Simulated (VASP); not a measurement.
# BiO2 (P4_2/mnm) in VASP: settings compared, part 2 of 2

VASP 6.6.1. The steps go on from the part before.

### 3 Single point, PBE

The input, run.py:

```python
from ase.calculators.vasp import Vasp
from ase.dft.bandgap import bandgap
from ase.io import read

atoms = read('BiO2.xyz')
calc = Vasp(
    directory='calc',
    xc='pbe',
    pp='PBE',
    setups='gw',
    prec='Accurate',
    encut=550,
    ediff=1e-06,
    ismear=0,
    sigma=0.1,
    lreal=False,
    lasph=True,
    nelm=80,
    algo='Fast',
    isif=2,
    lwave=False,
    lcharg=True,
    lelf=True,
    lvhar=True,
    kpts=[5, 5, 8],
    gamma=True,
)
atoms.calc = calc

print('energy (eV):', atoms.get_potential_energy())
print('free energy (eV):', atoms.get_potential_energy(force_consistent=True))
print('forces (eV/A):')
print(atoms.get_forces())
print('stress (eV/A^3, Voigt):', atoms.get_stress())
print('Fermi level (eV):', calc.get_fermi_level())
gap, top, bottom = bandgap(calc)
print('band gap (eV):', gap, 'from (spin, k, band)', top, 'to', bottom)
```

The input, BiO2.xyz:

```xyz
6
Lattice="5.1128029337 0.0000000000 0.0000000000 0.0000000000 5.1128029337 0.0000000000 0.0000000000 0.0000000000 3.5332763400" Properties=species:S:1:pos:R:3 pbc="T T T"
Bi     0.0000000000      0.0000000000      1.7666381700
Bi     2.5564014668      2.5564014668      0.0000000000
O      1.5744265654      3.5383763683      1.7666381700
O      0.9819749014      0.9819749014      0.0000000000
O      4.1308280323      4.1308280323      0.0000000000
O      3.5383763683      1.5744265654      1.7666381700
```

Potentials or basis: VASP PAW PBE potentials, release 64 (Bi_d_GW, O_GW).

The run is started by

```
$ python run.py
```

Run time: 2 min. Hardware: 1 thread of Intel Xeon Platinum 8488C (Sapphire Rapids), shared host; peak memory 0.26 GiB.

The run converged. Its results:

* Free energy: -33.4191 eV
* Pressure: 4.2 GPa
* Largest force: 0.085 eV/Å
* Band gap on the k mesh: none (metal or under the smearing width)

Forces in eV/Å, atoms in the order of the input:
```
Bi   0.000  0.000  0.000
Bi   0.000  0.000  0.000
O   -0.060  0.060  0.000
O    0.060  0.060  0.000
O   -0.060 -0.060  0.000
O    0.060 -0.060  0.000
```

Stress tensor (GPa, compression positive):
```
3.87 0.00 0.00
0.00 3.87 0.00
0.00 0.00 4.95
```

Levels at points of the mesh, in eV from the Fermi level:
| k point | band 25 | band 26 | band 27 | band 28 | band 29 | band 30 | band 31 | band 32 | band 33 | band 34 |
| --- | --- | --- | --- | --- | --- | --- | --- | --- | --- | --- |
| (0.00, 0.00, 0.00) | -2.40 | -2.40 | -1.85 | -1.85 | -1.21 | 0.71 | 2.69 | 2.69 | 6.94 | 7.35 |
| (0.00, 0.00, 0.50) | -2.35 | -2.35 | -2.13 | -2.13 | 0.54 | 0.54 | 6.11 | 6.14 | 6.50 | 6.51 |

Caveat: spin-orbit coupling is left out, which moves the levels of the heavy elements.

### 4 Single point, BLYP+D3(BJ), spin-orbit coupling, no magnetisation

run.py: that of step 3 with these lines changed.

```diff
@@ -7,9 +7,9 @@
     directory='calc',
-    xc='pbe',
+    xc='blyp',
     pp='PBE',
-    setups='gw',
+    setups='recommended',
     prec='Accurate',
-    encut=550,
+    encut=520,
     ediff=1e-06,
-    ismear=0,
+    ismear=-1,
     sigma=0.1,
@@ -17,3 +17,3 @@
     lasph=True,
-    nelm=80,
+    nelm=60,
     algo='Fast',
@@ -21,6 +21,12 @@
     lwave=False,
-    lcharg=True,
-    lelf=True,
-    lvhar=True,
-    kpts=[5, 5, 8],
+    lcharg=False,
+    lorbit=11,
+    lsorbit=True,
+    gga_compat=False,
+    ivdw=12,
+    vdw_s6=1.0,
+    vdw_s8=2.6996,
+    vdw_a1=0.4298,
+    vdw_a2=4.2359,
+    kpts=[4, 4, 6],
     gamma=True,
```

BiO2.xyz is that of step 3.

Potentials or basis: VASP PAW PBE potentials, release 64 (Bi_d, O).

The run is started by

```
$ python run.py
```

Run time: 13 min. Hardware: 1 thread of Intel Xeon Platinum 8488C (Sapphire Rapids), shared host; peak memory 0.66 GiB.

Results (log left out):

```yaml
Free_energy: -35.2112 eV
Pressure: 4.3 GPa
Largest_force: 0.146 eV/Å
Valence_electrons_inside_the_program's_atomic_spheres: Bi 12.58; O 4.96
Dispersion_energy_per_atom: -0.509 eV
```

Forces in eV/Å, atoms in the order of the input:
```
Bi   0.000  0.000  0.000
Bi   0.000  0.000  0.000
O   -0.103  0.103  0.000
O    0.103  0.103  0.000
O   -0.103 -0.103  0.000
O    0.103 -0.103  0.000
```

Stress tensor (GPa, compression positive):
```
3.37 0.00 0.00
0.00 3.37 0.00
0.00 0.00 6.12
```

Caveat: the PAW data sets were made with another functional, which shifts forces and pressure a little.

### 5 Single point, optB88-vdW, spin-orbit coupling, no magnetisation (volume scaled by 0.92)

The input, INCAR:

```
SYSTEM = BiO2
PREC     = Accurate       ! precision mode
ENCUT    = 600            ! plane-wave cutoff, eV
EDIFF    = 1E-6           ! SCF threshold, eV
ISMEAR   = 0              ! smearing method
SIGMA    = 0.05           ! smearing width, eV
LREAL    = .False.        ! projectors in reciprocal space
LASPH    = .True.         ! aspherical terms in the spheres
NELM     = 80             ! most SCF steps
ALGO     = Normal         ! electronic algorithm
ISIF     = 2              ! what is computed and relaxed
LWAVE    = .False.        ! write WAVECAR
LCHARG   = .True.         ! write CHGCAR
LNONCOLLINEAR= .True.         ! non-collinear magnetism
MAGMOM   = 0 0 0 0 0 0 0 0 0 0 0 0 0 0 0 0 0 0 ! initial moments
LORBIT   = 11             ! projections on sites
LSORBIT  = .True.         ! spin-orbit coupling
GGA_COMPAT= .False.      
GGA      = BO             ! functional
LUSE_VDW = .True.       
AGGAC    = 0.0          
PARAM1   = 0.1833333333 
PARAM2   = 0.22         
LVHAR    = .True.       
NBANDS   = 60             ! bands
BMIX     = 2.0
```

The input, KPOINTS:

```
regular mesh
0
Gamma
  4 4 6
  0 0 0
```

The input, POSCAR:

```
BiO2
1.0
    4.9726550040      0.0000000000      0.0000000000
    0.0000000000      4.9726550040      0.0000000000
    0.0000000000      0.0000000000      3.4364250882
Bi O
2 4
Direct
    0.0000000000      0.0000000000      0.5000000000
    0.5000000000      0.5000000000      0.0000000000
    0.3079380500      0.6920619500      0.5000000000
    0.1920619500      0.1920619500      0.0000000000
    0.8079380500      0.8079380500      0.0000000000
    0.6920619500      0.3079380500      0.5000000000
```

Potentials or basis: VASP PAW PBE potentials, release 64 (Bi_d_GW, O_GW).

The run is started by

```
$ cat potpaw_PBE.64/Bi_d_GW/POTCAR potpaw_PBE.64/O_GW/POTCAR > POTCAR
$ mpirun -np 1 vasp_ncl > vasp.out
```

OUTCAR:

```text
SYSTEM = BiO2
   PREC = Accurate
   ENCUT = 600
   EDIFF = 1E-6
   ISMEAR = 0
   LREAL = .False.
   LASPH = .True.
   NELM = 80
   ISIF = 2
   LNONCOLLINEAR = .True.
   LORBIT = 11
   LSORBIT = .True.
   GGA = BO

[... 1902 lines left out ...]
     0.0000000     0.0000000     0.0000000     0.0000000     0.0000000     0.0000000     0.0000000

 total charge

# of ion       s       p       d       f       tot
--------------------------------------------------
    1        3.530   0.987  10.219   0.163  14.899
    2        3.530   0.987  10.219   0.163  14.899
    3        1.565   3.374   0.000   0.000   4.939
    4        1.565   3.374   0.000   0.000   4.939
    5        1.565   3.374   0.000   0.000   4.939
    6        1.565   3.374   0.000   0.000   4.939
--------------------------------------------------
tot         13.321  15.468  20.437   0.327  49.553

 magnetization (x)

# of ion       s       p       d       f       tot
--------------------------------------------------
    1        0.000   0.000   0.000   0.000   0.000
    2        0.000   0.000   0.000   0.000   0.000
    3        0.000   0.000   0.000   0.000   0.000
    4        0.000   0.000   0.000   0.000   0.000
    5        0.000   0.000   0.000   0.000   0.000
    6        0.000   0.000   0.000   0.000   0.000
--------------------------------------------------
tot          0.000   0.000   0.000   0.000   0.000

 magnetization (y)

# of ion       s       p       d       f       tot
--------------------------------------------------
    1        0.000   0.000   0.000   0.000   0.000
    2        0.000   0.000   0.000   0.000   0.000
    3        0.000   0.000   0.000   0.000   0.000
    4        0.000   0.000   0.000   0.000   0.000
    5        0.000   0.000   0.000   0.000   0.000
    6        0.000   0.000   0.000   0.000   0.000
--------------------------------------------------
tot          0.000   0.000   0.000   0.000   0.000

 magnetization (z)

# of ion       s       p       d       f       tot
--------------------------------------------------
    1        0.000   0.000   0.000  -0.000   0.000
    2        0.000  -0.000   0.000  -0.000  -0.000
    3        0.000   0.000   0.000   0.000   0.000
    4        0.000   0.000   0.000   0.000   0.000
    5        0.000   0.000   0.000   0.000   0.000
    6        0.000   0.000   0.000   0.000   0.000
--------------------------------------------------
tot          0.000   0.000   0.000  -0.000   0.000
```

Wall time 9.4 min (1 thread of Intel Xeon Platinum 8488C (Sapphire Rapids), shared host); peak memory 0.87 GiB.

What came out:

```
Free energy                                           : -20.2277 eV
Pressure                                              : 18.0 GPa
Largest force                                         : 0.255 eV/Å
Valence electrons inside the program's atomic spheres : Bi 14.90; O 4.94
```

Forces in eV/Å, atoms in the order of the input:
```
Bi   0.000  0.000  0.000
Bi   0.000  0.000  0.000
O   -0.180  0.180  0.000
O    0.180  0.180  0.000
O   -0.180 -0.180  0.000
O    0.180 -0.180  0.000
```

Caveat: the PAW data sets were made with another functional, which shifts forces and pressure a little.

### 6 Overview

| level | potentials or basis | spin | cell | k mesh | cutoff (eV) | smearing | other keys | pressure (GPa) | largest force (eV/Å) |
| --- | --- | --- | --- | --- | --- | --- | --- | --- | --- |
| PBE | VASP PAW PBE potentials, release 64 (Bi_d_GW, O_GW) | off | as given | 5 × 5 × 8 | 550 | gaussian 0.1 eV | - | 4.2 | 0.08 |
| BLYP+D3(BJ) | VASP PAW PBE potentials, release 64 (Bi_d, O) | SOC, no magnetisation | as given | 4 × 4 × 6 | 520 | fermi-dirac 0.1 eV | - | 4.3 | 0.15 |
| optB88-vdW | VASP PAW PBE potentials, release 64 (Bi_d_GW, O_GW) | SOC, no magnetisation | volume scaled by 0.92 | 4 × 4 × 6 | 600 | gaussian 0.05 eV | BMIX = 2; NBANDS = 60 | 18.0 | 0.26 |

Alike in all rows: task single point.

Caveats: the PAW data sets were made with another functional, which shifts forces and pressure a little (some runs); spin-orbit coupling is left out, which moves the levels of the heavy elements (some runs).

Absolute energies hang on the potentials; compare differences alone.
